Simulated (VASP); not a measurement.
# Si16C15O (a cell with a defect) in VASP: a series of runs, part 2 of 2

VASP 6.6.1. Earlier steps stand in the parts before.

## (3) Single point, PBE

Contents of INCAR:

```
SYSTEM = Si16C15O
  PREC = Accurate
  ENCUT = 520
  EDIFF = 1E-6
  ISMEAR = -1
  SIGMA = 0.01
  LREAL = Auto
  LASPH = .TRUE.
  NELM = 120
  ALGO = Normal
  ISIF = 2
  LWAVE = .FALSE.
  LCHARG = .FALSE.
  GGA = PE
  NELECT = 128.0
  NBANDS = 87
  GGA_COMPAT = .FALSE.
```

Contents of KPOINTS:

```
regular mesh
0
G
  1 1 1
  0 0 0
```

Contents of POSCAR:

```
Si16C15O
1.0
   -4.3797049987      4.3797049987     -4.3797049987
    4.3797049987      4.3797049987      4.3797049987
    4.3797049987     -4.3797049987     -4.3797049987
Si C O
16 15 1
Direct
    0.0002452080      0.0023543437      0.7505259656
   -0.0004787471      0.2511154455      0.5010496937
   -0.0005152215      0.5019153705      0.2500077726
    0.0002885299      0.7515334669      0.0014636344
    0.2489171646      0.0001623848      0.4988516923
    0.2343303075      0.2509376269      0.2501107162
    0.2490083397      0.4997992931     -0.0007249374
    0.2511272490      0.7514597008      0.7505105730
    0.4999209403     -0.0143342993      0.2501399716
    0.4997999817      0.2510689842     -0.0152116613
    0.4999530218      0.5020534641      0.7497703020
    0.4998904405      0.7506401658      0.5010076336
    0.7485292607      0.0002072023     -0.0007666257
    0.7508118712      0.2511356717      0.7497406351
    0.7653405763      0.5164578226      0.5155218151
    0.7507297733      0.7506097572      0.2501040738
    0.0021305190      0.0015284623      0.0006283245
   -0.0000481440      0.2511377137      0.7501401743
   -0.0025652890      0.4991541049      0.4981537685
   -0.0001652161      0.7510931484      0.2500964804
    0.2504109800      0.0016357811      0.7526295334
    0.2517608152      0.2510852514      0.4996275420
    0.2517041395      0.5004183539      0.2501013103
    0.2504259180      0.7534663344      0.0007159025
    0.4998915928      0.0029340710      0.4995543901
    0.4998528581      0.5005248551      0.0019593672
    0.4998891368      0.7511483413      0.7501401666
    0.7493660294      0.0029330025      0.2501934383
    0.7492666285      0.2511115217      0.0019544424
    0.7480150659      0.4991915551      0.7476657750
    0.7480279520      0.7486323805      0.4983070062
    0.4998718435      0.2510464412      0.2501101936
```

Potentials or basis: VASP PAW PBE potentials, release 64 (Si, C, O).

On the command line:

```bash
$ cat potpaw_PBE.64/Si/POTCAR potpaw_PBE.64/C/POTCAR potpaw_PBE.64/O/POTCAR > POTCAR
$ mpirun -np 1 vasp_gam > vasp.out
```

OUTCAR:

```text
SYSTEM = Si16C15O
   PREC = Accurate
   ENCUT = 520
   EDIFF = 1E-6
   ISMEAR = -1
   LREAL = Auto
   LASPH = .TRUE.
   NELM = 120
   ISIF = 2
   GGA = PE
   NELECT = 128.0

 ion  position               nearest neighbor table
   1  0.000  0.002  0.751-  18 1.89  21 1.89  17 1.89  31 1.92  15 3.01   7 3.08  14 3.09   2 3.09
                            10 3.10   6 3.10   5 3.10  12 3.10  16 3.10  13 3.10   4 3.11   8 3.11
   2  1.000  0.251  0.501-  18 1.89  19 1.89  28 1.89  22 1.92   6 3.01  14 3.08   7 3.09   1 3.09
                            15 3.10   9 3.10   8 3.10   5 3.10  11 3.10  16 3.10  13 3.11   3 3.11
   3  0.999  0.502  0.250-  20 1.89  29 1.89  19 1.89  23 1.92   6 3.01  16 3.08   4 3.09   5 3.09
                            15 3.10  10 3.10   7 3.10  14 3.10  12 3.10   8 3.10  13 3.11   2 3.11
[... 356 lines left out ...]
  external PRESSURE =    -101.0482616 kB  Pullay stress =       0.0000000 kB

 VOLUME and BASIS-vectors are now :
 -----------------------------------------------------------------------------
  energy-cutoff  :      520.00
  volume of cell :      336.04
      direct lattice vectors                 reciprocal lattice vectors
    -4.379704999  4.379704999 -4.379704999     0.000000000  0.114162940 -0.114162940
     4.379704999  4.379704999  4.379704999     0.114162940  0.114162940  0.000000000
     4.379704999 -4.379704999 -4.379704999     0.114162940  0.000000000 -0.114162940

 POSITION                                       TOTAL-FORCE (eV/Angst)
 -----------------------------------------------------------------------------------
      3.29632     -3.27570     -3.27784         0.044027      0.041228     -0.024475
     -1.08335      3.28297     -5.47225         0.038692     -0.046126      0.027088
     -1.08425      5.48073     -3.27417         0.054296     -0.030466      0.041838
      3.29664      3.28635      3.28382         0.031231      0.019350     -0.040827
      1.09535     -1.09393     -3.27430        -0.045718      0.032842      0.033979
      1.16815      1.02992     -1.02268         0.041793     -0.033093      0.040759
[... 24 lines left out ...]
      2.18508      4.37249     -2.17979        -0.008120     -0.002231     -0.002110
      0.00563      2.19339     -2.18519        -0.003507     -0.000405      0.001429
 -----------------------------------------------------------------------------------
    total drift:                               -0.034570      0.003402     -0.014975

  FREE ENERGIE OF THE ION-ELECTRON SYSTEM (eV)
  ---------------------------------------------------
  free  energy   TOTEN  =      -253.0750444107 eV

  energy  without entropy=     -253.0750444107  energy(sigma->0) =     -253.07504441
```

OSZICAR:

```text
N       E                     dE             d eps       ncg     rms          rms(c)
DAV:   1     0.852939793176E+03    0.85294E+03   -0.65982E+04   174   0.140E+03
DAV:   2    -0.168089125968E+03   -0.10210E+04   -0.92554E+03   260   0.279E+02
DAV:   3    -0.279970055164E+03   -0.11188E+03   -0.11013E+03   212   0.886E+01
DAV:   4    -0.283303129773E+03   -0.33331E+01   -0.33241E+01   212   0.168E+01
DAV:   5    -0.283384743312E+03   -0.81614E-01   -0.81391E-01   204   0.273E+00    0.347E+01
DAV:   6    -0.253971750754E+03    0.29413E+02   -0.96000E+01   196   0.233E+01    0.152E+01
DAV:   7    -0.253218098887E+03    0.75365E+00   -0.11618E+01   220   0.897E+00    0.697E+00
DAV:   8    -0.253091305770E+03    0.12679E+00   -0.87554E-01   212   0.285E+00    0.249E+00
DAV:   9    -0.253073362419E+03    0.17943E-01   -0.11200E-01   212   0.125E+00    0.503E-01
DAV:  10    -0.253073889926E+03   -0.52751E-03   -0.43028E-02   204   0.634E-01    0.282E-01
DAV:  11    -0.253074603117E+03   -0.71319E-03   -0.32826E-03   212   0.233E-01    0.136E-01
DAV:  12    -0.253075040763E+03   -0.43765E-03   -0.10405E-03   188   0.994E-02    0.412E-02
DAV:  13    -0.253075044915E+03   -0.41524E-05   -0.14244E-04   204   0.485E-02    0.219E-02
DAV:  14    -0.253075043537E+03    0.13777E-05   -0.34391E-05   196   0.180E-02    0.999E-03
DAV:  15    -0.253075044411E+03   -0.87345E-06   -0.92650E-06   188   0.823E-03
   1 F= -.25307504E+03 E0= -.25307504E+03  d E =-.263256E-11
```

It took 69 s on 1 thread of Intel Xeon 8481C, shared host; peak memory 0.39 GiB.

Results:

```
Free energy   : -253.0750 eV
Largest force : 0.076 eV/Å
```

Forces on the atoms (eV/Å):
```
Si   0.044  0.041 -0.024
Si   0.039 -0.046  0.027
Si   0.054 -0.030  0.042
Si   0.031  0.019 -0.041
Si  -0.046  0.033  0.034
Si   0.042 -0.033  0.041
Si  -0.044 -0.045 -0.022
Si   0.025  0.041 -0.046
Si  -0.038 -0.045 -0.039
Si  -0.046  0.049  0.036
Si  -0.030  0.034  0.045
Si  -0.019 -0.044 -0.039
Si   0.030 -0.045  0.040
Si  -0.048  0.035  0.028
Si   0.044  0.037 -0.038
Si  -0.036 -0.021 -0.045
C    0.019  0.017 -0.003
C    0.012 -0.003  0.007
C    0.018  0.007 -0.006
C    0.007  0.003 -0.002
C   -0.009  0.013  0.008
C    0.001  0.003  0.015
C   -0.005  0.001 -0.009
C   -0.006 -0.002 -0.012
C   -0.018 -0.014 -0.007
C   -0.009 -0.002 -0.004
C    0.006 -0.002  0.007
C   -0.010 -0.015  0.001
C   -0.004 -0.001  0.011
C    0.007  0.019 -0.004
C   -0.008 -0.002 -0.002
O   -0.004  0.000  0.001
```

Levels at points of the mesh, in eV from the Fermi level:
```
           k point  band 62  band 63  band 64  band 65  band 66  band 67
(0.00, 0.00, 0.00)    -0.27    -0.27    -0.27     0.52     1.42     1.42
```

Caveat: the k points lie up to 1.01 Å⁻¹ apart, too coarse for converged energies, forces and pressures; the cell carries a net charge on a neutralising background, which shifts energy and pressure; the cell is charged against a uniform background, so pressure and absolute levels hang on convention.
